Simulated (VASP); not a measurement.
# A point defect in KCaF3 (Pnma), part 4 of 4

How easily does a point defect form in KCaF3 (Pnma)? The host is relaxed first, then a supercell is run with and without the defect. The start is a computed cell from the Materials Project.

VASP 6.6.1, plane waves and PAW; the level of theory is named at each step.

So far. Step 2 (Relaxing the host crystal): The run ended after 6 ionic steps, 0.013 eV below its first step, once forces and stress met EDIFFG = -0.02. Step 4 (The perfect supercell): The perfect cell has a gap of 7.58 eV on this mesh, with its valence-band top at -3.983 eV, and charged states follow.

### 5. Relaxing the atoms

This step: r2SCAN; plane waves and PAW (F) (VASP 6.6.1).

System of this step: F2. The cell holds 2 atoms: 2 F. Its edges and angles: a = 11.000 Å, b = 11.500 Å, c = 14.000 Å, α = 90.0°, β = 90.0°, γ = 90.0°. Vacuum lies along a, b and c.

The reference for F is the F2 molecule, relaxed in a box at the cutoff of the large cell.

Input file INCAR:

```
SYSTEM = F
PREC = Normal
ENCUT = 400
EDIFF = 1E-05
NELM = 120
ISMEAR = 0
SIGMA = 0.01
LREAL = Auto
ALGO = Normal
METAGGA = R2SCAN
LASPH = .TRUE.
NBANDS = 13
LORBIT = 11
LWAVE = .FALSE.
LCHARG = .FALSE.
NCORE = 4
IBRION = 2
NSW = 20
ISIF = 2
EDIFFG = -0.03
POTIM = 0.4
MAXMIX = 40
ISYM = 0
```

Input file POSCAR:

```
F
1.0
   11.0000000000      0.0000000000      0.0000000000
    0.0000000000     11.5000000000      0.0000000000
    0.0000000000      0.0000000000     14.0000000000
F
2
Direct
    0.5000000000      0.5000000000      0.4496428600
    0.5000000000      0.5000000000      0.5503571400
```

Input file KPOINTS:

```
Automatic mesh
0
Gamma
1 1 1
0 0 0
```

PAW data sets: F (PBE family, release 64).

The run is started by

```bash
mpirun -np 4 vasp_gam
```

Log:

```text
[banner, memory and clock lines left out]
running    4 mpi-ranks, on    1 nodes
 distrk:  each k-point on    4 cores,    1 groups
 distr:  one band on    4 cores,    1 groups

 POSCAR found type information on POSCAR F
 POSCAR found :  1 types and       2 ions
|                                                                             |
|               ----> ADVICE to this user running VASP <----                  |
|                                                                             |
|     You have a (more or less) 'small supercell' and for smaller cells       |
|     it is recommended to use the reciprocal-space projection scheme!        |
|     The real-space optimization is not efficient for small cells and it     |
|     is also less accurate ...                                               |
|     Therefore, set LREAL=.FALSE. in the INCAR file.                         |
|                                                                             |

 [... a notice as in an earlier step ...]

 LDA part: xc-table for (None), standard interpolation
 POSCAR, INCAR and KPOINTS ok, starting setup
 FFT: planning ... GRIDC
 FFT: planning ... GRID_SOFT
 FFT: planning ... GRID
 WAVECAR not read
 entering main loop
       N       E                     dE             d eps       ncg     rms          rms(c)
DAV:   1     0.193406776539E+03    0.19341E+03   -0.30387E+03    34   0.492E+02
DAV:   2     0.472095626352E+02   -0.14620E+03   -0.14084E+03    52   0.107E+02
DAV:   3    -0.913720472155E+01   -0.56347E+02   -0.56010E+02    26   0.123E+02
DAV:   4    -0.115947689898E+02   -0.24576E+01   -0.24452E+01    36   0.330E+01
DAV:   5    -0.116213512250E+02   -0.26582E-01   -0.26582E-01    26   0.310E+00    0.793E+00
DAV:   6    -0.616980839172E+01    0.54515E+01   -0.14309E+00    34   0.107E+01    0.471E+00
DAV:   7    -0.614185552254E+01    0.27953E-01   -0.33401E-01    26   0.528E+00    0.104E+00
DAV:   8    -0.615833964407E+01   -0.16484E-01   -0.25211E-02    26   0.145E+00    0.367E-01
DAV:   9    -0.615999437686E+01   -0.16547E-02   -0.14655E-02    34   0.109E+00    0.857E-02
DAV:  10    -0.616003895620E+01   -0.44579E-04   -0.85828E-04    36   0.263E-01    0.195E-02
DAV:  11    -0.616087687789E+01   -0.83792E-03   -0.19821E-04    34   0.110E-01    0.199E-02
DAV:  12    -0.616117704112E+01   -0.30016E-03   -0.48130E-05    44   0.707E-02    0.527E-03
DAV:  13    -0.616112141069E+01    0.55630E-04   -0.34252E-05    44   0.631E-02    0.913E-03
DAV:  14    -0.616131803607E+01   -0.19663E-03   -0.20257E-05    34   0.505E-02    0.453E-03
DAV:  15    -0.616129846486E+01    0.19571E-04   -0.13027E-05    26   0.379E-02    0.489E-03
DAV:  16    -0.616089669860E+01    0.40177E-03   -0.35700E-05    26   0.618E-02    0.242E-03
DAV:  17    -0.616135060711E+01   -0.45391E-03   -0.28005E-05    26   0.520E-02    0.116E-03
DAV:  18    -0.616139877507E+01   -0.48168E-04   -0.25371E-06    18   0.185E-02    0.708E-04
DAV:  19    -0.616138854238E+01    0.10233E-04   -0.73804E-07    18   0.113E-02    0.924E-04
DAV:  20    -0.616109455464E+01    0.29399E-03   -0.23416E-05    26   0.472E-02    0.888E-04
DAV:  21    -0.616141297312E+01   -0.31842E-03   -0.25144E-05    36   0.466E-02    0.274E-04
DAV:  22    -0.616132732855E+01    0.85645E-04   -0.12546E-06    18   0.123E-02    0.121E-04
DAV:  23    -0.616137032617E+01   -0.42998E-04   -0.81336E-07    18   0.996E-03    0.156E-04
DAV:  24    -0.616137492033E+01   -0.45942E-05   -0.24540E-07    18   0.620E-03
   1 F= -.61613749E+01 E0= -.61613749E+01  d E =-.616137E+01
 curvature:   0.00 expect dE= 0.000E+00 dE for cont linesearch  0.000E+00
 trial: gam= 0.00000 g(F)=  0.378E-04 g(S)=  0.000E+00 ort = 0.000E+00 (trialstep = 0.100E+01)
 search vector abs. value=  0.378E-04
 reached required accuracy - stopping structural energy minimisation
```

The job ended after 12 s (4 MPI ranks of Intel Xeon 6975P-C (Granite Rapids), shared host; peak memory 0.85 GiB).

From OUTCAR (step 5):

```text
   k-points           NKPTS =      1   k-points in BZ     NKDIM =      1   number of bands    NBANDS=     13

   ENCUT  =  400.0 eV  29.40 Ry    5.42 a.u.  17.94 18.75 22.83*2*pi/ulx,y,z

   NELECT =      14.0000    total number of electrons

 E-fermi :  -9.8075

 k-point     1 :       0.0000    0.0000    0.0000
  band No.  band energies     occupation
    ...
      3     -15.7164      2.00000
      4     -13.4321      2.00000
      5     -13.4309      2.00000
      6      -9.9541      2.00000
      7      -9.9528      2.00000
      8      -5.4543      0.00000
      9      -0.0132      0.00000
     10       0.7458      0.00000
     11       0.7767      0.00000
     12       1.1318      0.00000
    ...

  Total       -2.7742055     -2.6961732     -1.8445635      0.0000449      0.0028285      0.0008047
  in kB       -2.5097510     -2.4391573     -1.6687283      0.0000406      0.0025589      0.0007280
  external PRESSURE =      -2.2058789 kB  Pullay stress =       0.0000000 kB

 POSITION                                       TOTAL-FORCE (eV/Angst)
 -----------------------------------------------------------------------------------
      5.50000      5.75000      6.29500         0.009319      0.011096      0.016723
      5.50000      5.75000      7.70500        -0.009319     -0.011096     -0.016723
 -----------------------------------------------------------------------------------
    total drift:                                0.000032      0.000003      0.000000

  FREE ENERGIE OF THE ION-ELECTRON SYSTEM (eV)
  ---------------------------------------------------
  free  energy   TOTEN  =        -6.1613749203 eV

  energy  without entropy=       -6.1613749203  energy(sigma->0) =       -6.16137492

[... 1 part as in an earlier step ...]

[... 7 further parts left out ...]
```

CONTCAR:

```
F
   1.00000000000000
    11.0000000000000000    0.0000000000000000    0.0000000000000000
     0.0000000000000000   11.5000000000000000    0.0000000000000000
     0.0000000000000000    0.0000000000000000   14.0000000000000000
  F
     2
Direct
     0.5000000000000000    0.5000000000000000    0.4496428599999973
     0.5000000000000000    0.5000000000000000    0.5503571400000027
```

Hardly anything moved in the relaxation; the energy changed by under 0.2 meV an atom.

This step gave:

| Property | Result |
| --- | --- |
| electronic cycles | 24 |
| electrons | 14 |
| free energy (TOTEN) | -6.161 eV |
| gap between the highest filled and lowest empty level | 4.498 eV |

The start already met the threshold, so nothing moved, which says little where the restoring forces are soft.

Energy at zero smearing: -6.16137 eV.

### 6. Relaxing the defect, spin collinear, charge 0

This step: r2SCAN, spin-polarised, with small moments to start from; plane waves and PAW (K_pv, Ca_pv, F) (VASP 6.6.1).

System of this step: F_i (4-fold void). The cell holds 41 atoms: 8 K, 8 Ca and 25 F. Its edges and angles: a = 10.664 Å, b = 8.771 Å, c = 10.724 Å, α = 65.4°, β = 48.4°, γ = 66.1°. It derives from KCaF3 (KCaF3 (Pnma)). Nearest the centre at fractional (0.468, 0.865, 0.359): F41 at 0.03 Å, F39 at 2.07 Å, K8 at 2.08 Å, F35 at 2.09 Å, F31 at 2.10 Å, Ca12 at 2.53 Å, F30 at 2.61 Å, K3 at 2.68 Å.

Atoms within 3.3 Å of the defect's centre start slightly displaced, with symmetry off, so that a distortion can develop. The atoms relax at the host's fixed cell.

Input file INCAR:

```
SYSTEM = K8Ca8F25
PREC = Normal
ENCUT = 400
EDIFF = 1E-05
NELM = 120
ISMEAR = 0
SIGMA = 0.05
LREAL = Auto
ALGO = Normal
METAGGA = R2SCAN
LASPH = .TRUE.
ISPIN = 2
MAGMOM = 0 0 0 0 0 0 0 0.6 0 0 0 0 0 0 0 0 0 0 0 0 0 0 0 0 0 0 0 0 0 0 0 0 0 0 0.6 0 0 0 0.6 0 0.6
LORBIT = 11
LWAVE = True
LCHARG = .TRUE.
NCORE = 4
IBRION = 2
NSW = 50
ISIF = 2
EDIFFG = -0.03
POTIM = 0.4
MAXMIX = 40
ISYM = 0
```

Input file POSCAR:

```
K8Ca8F25
1.0
    0.0000000000      8.7123647101      6.1498613096
    6.2536165044      0.0000000000      6.1498613096
    6.2536165044      8.7123647101      0.0000000000
K Ca F
8 8 25
Direct
    0.3487795100      0.1412106900      0.9012204900
    0.8487795100      0.6412106900      0.4012204900
    0.1379970100      0.8485602500      0.6152641500
    0.6412106900      0.3487795100      0.1087893100
    0.3587893100      0.6512204900      0.8912106900
    0.8587893100      0.1512204900      0.3912106900
    0.1512204900      0.3587893100      0.5987795100
    0.6476549700      0.8640695500      0.1000545100
    0.0000000000      0.0000000000      0.0000000000
    0.5019598700      0.4991142700      0.4964640000
    0.0000000000      0.5000000000      0.0000000000
    0.4999390800      0.0017944800      0.5008000700
    0.2500000000      0.2500000000      0.2500000000
    0.7500000000      0.7500000000      0.7500000000
    0.2500000000      0.7500000000      0.2500000000
    0.7500000000      0.2500000000      0.7500000000
    0.1886286700      0.0199375800      0.2700346000
    0.6886286700      0.5199375800      0.7700346000
    0.0199375800      0.6886286700      0.5213991600
    0.5199375800      0.1886286700      0.0213991600
    0.2713991600      0.0200346000      0.7699375800
    0.7713991600      0.5200346000      0.2699375800
    0.0200346000      0.7713991600      0.9386286700
    0.5200346000      0.2713991600      0.4386286700
    0.3113713300      0.4800624200      0.2299654000
    0.8113713300      0.9800624200      0.7299654000
    0.4800624200      0.8113713300      0.9786008400
    0.9800624200      0.3113713300      0.4786008400
    0.2286008400      0.4799654000      0.7300624200
    0.7283163700      0.9884896100      0.2277485000
    0.4823097800      0.7241452700      0.5644482400
    0.9799654000      0.2286008400      0.0613713300
    0.0989935400      0.8224397100      0.1510064600
    0.5989935400      0.3224397100      0.6510064600
    0.3231134800      0.1025786100      0.4231870700
    0.8224397100      0.5989935400      0.9275602900
    0.1775602900      0.4010064600      0.0724397100
    0.6775602900      0.9010064600      0.5724397100
    0.4015016200      0.6839969100      0.3458870200
    0.9010064600      0.1775602900      0.8489935400
    0.4678145000      0.8656212500      0.3624179800
```

Input file KPOINTS:

```
Automatic mesh
0
Gamma
2 2 2
0 0 0
```

The projector-augmented-wave data sets are K_pv, Ca_pv and F (PBE family, release 64).

The run is started by

```bash
mpirun -np 4 vasp_std
```

Log:

```text
[banner, memory and clock lines left out]
running    4 mpi-ranks, on    1 nodes
[...]
[... a notice as in an earlier step ...]

 LDA part: xc-table for (None), standard interpolation
 POSCAR, INCAR and KPOINTS ok, starting setup
[...]
entering main loop
       N       E                     dE             d eps       ncg     rms          rms(c)
DAV:   1     0.543105449036E+04    0.54311E+04   -0.87143E+04  6276   0.196E+03
DAV:   2     0.173783927628E+04   -0.36932E+04   -0.34508E+04  5864   0.636E+02
DAV:   3     0.233966443178E+02   -0.17144E+04   -0.16438E+04  6916   0.327E+02
DAV:   4    -0.395286125014E+03   -0.41868E+03   -0.41475E+03  8224   0.167E+02
[...]
DAV:  18    -0.328527009498E+03   -0.17111E-04   -0.14930E-04  7080   0.338E-02    0.395E-02
DAV:  19    -0.328526991752E+03    0.17746E-04   -0.13455E-04  5832   0.382E-02    0.185E-02
DAV:  20    -0.328526991448E+03    0.30430E-06   -0.71105E-05  6608   0.249E-02
   1 F= -.32852699E+03 E0= -.32852699E+03  d E =-.328527E+03  mag=     1.0002
[... from here on, the cycles between the ionic steps are left out ...]
   2 F= -.32935500E+03 E0= -.32935500E+03  d E =-.828010E+00  mag=     1.0001
   3 F= -.32949440E+03 E0= -.32949440E+03  d E =-.967409E+00  mag=     0.9999
   4 F= -.32951752E+03 E0= -.32951752E+03  d E =-.990532E+00  mag=     1.0000
   5 F= -.32954263E+03 E0= -.32954263E+03  d E =-.101564E+01  mag=     1.0000
   6 F= -.32970095E+03 E0= -.32970095E+03  d E =-.158322E+00  mag=     1.0000
   7 F= -.32976119E+03 E0= -.32976119E+03  d E =-.218560E+00  mag=     1.0000
[...]
opt :   3.2727  next Energy=  -329.789178 (dE=-0.247E+00)
[...]
N       E                     dE             d eps       ncg     rms          rms(c)
DAV:   1    -0.329590922766E+03    0.17026E+00   -0.59040E+01  6672   0.205E+01    0.136E+00
DAV:   2    -0.329788812408E+03   -0.19789E+00   -0.19763E+00  8102   0.454E+00    0.788E-01
DAV:   3    -0.329794901411E+03   -0.60890E-02   -0.64188E-02  8872   0.980E-01    0.621E-01
DAV:   4    -0.329793844309E+03    0.10571E-02   -0.84284E-03  8752   0.361E-01    0.421E-01
[...]
DAV:   8    -0.329792692215E+03    0.14478E-03   -0.34567E-04  8320   0.593E-02    0.113E-01
DAV:   9    -0.329792664119E+03    0.28096E-04   -0.10789E-04  7432   0.342E-02    0.733E-02
DAV:  10    -0.329792623447E+03    0.40672E-04   -0.10635E-04  6760   0.338E-02    0.306E-02
 hard stop encountered!  aborting job ...
|                                                                             |
|           W    W    AA    RRRRR   N    N  II  N    N   GGGG   !!!           |
|           W    W   A  A   R    R  NN   N  II  NN   N  G    G  !!!           |
|           W    W  A    A  R    R  N N  N  II  N N  N  G       !!!           |
|           W WW W  AAAAAA  RRRRR   N  N N  II  N  N N  G  GGG   !            |
|           WW  WW  A    A  R   R   N   NN  II  N   NN  G    G                |
|           W    W  A    A  R    R  N    N  II  N    N   GGGG   !!!           |
|                                                                             |
|     The electronic self-consistency was not achieved in the given           |
|     number of steps (NELM). The forces and other quantities evaluated       |
|     might not be reliable so examine the results carefully. If you find     |
|     spurious results, we suggest increasing NELM, if you were close to      |
|     convergence or switching to a different ALGO or adjusting the           |
|     density mixing parameters otherwise.                                    |
|                                                                             |

 soft stop encountered!  aborting job ...
```

The job ended after 51 min (4 MPI ranks).

The run was stopped at its time limit, so it gives no result of its own.

### 7. The defect cell, charge -1

This step: r2SCAN; plane waves and PAW (K_pv, Ca_pv, F) (VASP 6.6.1).

This cell carries charge -1, set by NELECT and balanced by a uniform background.

Edit INCAR of step 6 so:

```diff
@@ -11,7 +11,6 @@
 LASPH = .TRUE.
-ISPIN = 2
-MAGMOM = 0 0 0 0 0 0 0 0.6 0 0 0 0 0 0 0 0 0 0 0 0 0 0 0 0 0 0 0 0 0 0 0 0 0 0 0.6 0 0 0 0.6 0 0.6
+NELECT = 296
 LORBIT = 11
 LWAVE = True
-LCHARG = .TRUE.
+LCHARG = .FALSE.
 NCORE = 4
```

POSCAR is that of step 6.

KPOINTS is that of step 6.

The run is started by

```bash
mpirun -np 4 vasp_std
```

Log:

```text
[... set-up lines as in an earlier step ...]
 entering main loop
       N       E                     dE             d eps       ncg     rms          rms(c)
DAV:   1     0.545731486994E+04    0.54573E+04   -0.88176E+04  3192   0.199E+03
DAV:   2     0.176380293704E+04   -0.36935E+04   -0.34622E+04  2904   0.648E+02
DAV:   3     0.259925900561E+02   -0.17378E+04   -0.16681E+04  3539   0.331E+02
DAV:   4    -0.401335433418E+03   -0.42733E+03   -0.42388E+03  4042   0.169E+02
DAV:   5    -0.420229072152E+03   -0.18894E+02   -0.18836E+02  4184   0.458E+01BRMIX: very serious problems
 the old and the new charge density differ
 old charge density:   295.00000 new  295.99996
    0.248E+01
DAV:   6    -0.329649773202E+03    0.90579E+02   -0.40754E+01  4520   0.297E+01    0.113E+01
DAV:   7    -0.329408765523E+03    0.24101E+00   -0.24348E+01  4360   0.137E+01    0.862E+00
DAV:   8    -0.330425346842E+03   -0.10166E+01   -0.13803E+01  4456   0.186E+01    0.605E+00
DAV:   9    -0.329346910953E+03    0.10784E+01   -0.55863E+00  4328   0.812E+00    0.793E-01
[...]
DAV:  14    -0.329390309532E+03   -0.26709E-04   -0.48080E-04  4328   0.913E-02    0.406E-02
DAV:  15    -0.329390297350E+03    0.12181E-04   -0.11149E-04  4048   0.477E-02    0.201E-02
DAV:  16    -0.329390304221E+03   -0.68704E-05   -0.55928E-05  2896   0.367E-02
   1 F= -.32939030E+03 E0= -.32939030E+03  d E =-.329390E+03
[... from here on, the cycles between the ionic steps are left out ...]
   2 F= -.33112888E+03 E0= -.33112888E+03  d E =-.173858E+01
   3 F= -.33180263E+03 E0= -.33180263E+03  d E =-.241233E+01
   4 F= -.33182281E+03 E0= -.33182281E+03  d E =-.243250E+01
   5 F= -.33216566E+03 E0= -.33216566E+03  d E =-.342856E+00
   6 F= -.33220128E+03 E0= -.33220128E+03  d E =-.378475E+00
   7 F= -.33236039E+03 E0= -.33236039E+03  d E =-.159111E+00
   8 F= -.33246937E+03 E0= -.33246937E+03  d E =-.268089E+00
   9 F= -.33248530E+03 E0= -.33248530E+03  d E =-.284017E+00
  10 F= -.33260786E+03 E0= -.33260786E+03  d E =-.122563E+00
  11 F= -.33263159E+03 E0= -.33263159E+03  d E =-.146290E+00
  12 F= -.33270330E+03 E0= -.33270330E+03  d E =-.717159E-01
  13 F= -.33273097E+03 E0= -.33273097E+03  d E =-.993818E-01
[...]
hard stop encountered!  aborting job ...
[...]
soft stop encountered!  aborting job ...
  14 F= -.33280034E+03 E0= -.33280034E+03  d E =-.163215E-10
 writing wavefunctions
 deleting file STOPCAR
```

Wall time 51 min (4 MPI ranks); peak memory 1.1 GiB.

The run was stopped at its time limit, so it gives no result of its own.

### 8. Relaxing the defect, charge 1

This cell carries charge +1, set by NELECT and balanced by a uniform background.

Edit INCAR of step 7 so:

```diff
@@ -11,3 +11,3 @@
 LASPH = .TRUE.
-NELECT = 296
+NELECT = 294
 LORBIT = 11
```

POSCAR is that of step 7.

KPOINTS is that of step 7.

The run is started by

```bash
mpirun -np 4 vasp_std
```

Log:

```text
[... set-up lines as in an earlier step ...]
 entering main loop
       N       E                     dE             d eps       ncg     rms          rms(c)
DAV:   1     0.544718804277E+04    0.54472E+04   -0.87172E+04  3072   0.198E+03
DAV:   2     0.175297318422E+04   -0.36942E+04   -0.34662E+04  2904   0.646E+02
DAV:   3     0.352541410395E+02   -0.17177E+04   -0.16490E+04  3440   0.331E+02
DAV:   4    -0.388790879426E+03   -0.42405E+03   -0.42019E+03  4064   0.168E+02
DAV:   5    -0.409191457837E+03   -0.20401E+02   -0.20169E+02  4160   0.458E+01BRMIX: very serious problems
 the old and the new charge density differ
 old charge density:   295.00000 new  293.99996
    0.240E+01
DAV:   6    -0.326307223386E+03    0.82884E+02   -0.62427E+01  4496   0.296E+01    0.144E+01
DAV:   7    -0.325300861086E+03    0.10064E+01   -0.15472E+01  4248   0.143E+01    0.112E+01
DAV:   8    -0.325571514677E+03   -0.27065E+00   -0.15369E+01  4600   0.783E+00    0.139E+01
DAV:   9    -0.324736034077E+03    0.83548E+00   -0.10888E+01  4536   0.487E+00    0.953E+00
[...]
DAV:  30    -0.324435248854E+03    0.44076E-04   -0.14448E-04  3048   0.506E-02    0.662E-02
DAV:  31    -0.324435299486E+03   -0.50633E-04   -0.95496E-05  3456   0.313E-02    0.447E-02
DAV:  32    -0.324435289685E+03    0.98015E-05   -0.23426E-05  1952   0.195E-02
   1 F= -.32443529E+03 E0= -.32440559E+03  d E =-.324435E+03
[... from here on, the cycles between the ionic steps are left out ...]
   2 F= -.32513716E+03 E0= -.32511454E+03  d E =-.701871E+00
   3 F= -.32523834E+03 E0= -.32521802E+03  d E =-.803045E+00
   4 F= -.32528787E+03 E0= -.32527288E+03  d E =-.852583E+00
   5 F= -.32529102E+03 E0= -.32527512E+03  d E =-.855725E+00
   6 F= -.32542945E+03 E0= -.32541420E+03  d E =-.138431E+00
   7 F= -.32553687E+03 E0= -.32552145E+03  d E =-.245856E+00
   8 F= -.32548382E+03 E0= -.32547151E+03  d E =-.192801E+00
[...]
hard stop encountered!  aborting job ...
[...]
soft stop encountered!  aborting job ...
   9 F= -.32555435E+03 E0= -.32554044E+03  d E =-.278221E-01
 writing wavefunctions
 deleting file STOPCAR
```

Elapsed: 51 min, on 4 MPI ranks; peak memory 1.1 GiB.

The run was stopped at its time limit, so it gives no result of its own.

### 9. Results

- result: none

**Reading.** The session ends without its result: «relax the defect» met its time limit; «relax the defect» at charge -1 met its time limit; «relax the defect» at charge +1 met its time limit.

[Lines on the potential files, build, host, timing and source positions are cut from VASP's logs without a mark.]

[Logs are printed without paths, hosts, clocks, repeated set-up lines and the standing remarks that a program may print on its own settings, such as how far it seeks lower states.]

[Hosts, paths, dates, database ids (printed as entryN), source tags and the programs' standing remarks are cut or masked in the printed files.]

[In band tables of VASP the shares of atoms and orbitals are scaled to a sum of 1 inside the atoms' spheres.]

[Runs that stopped without an error message from VASP are left out.]
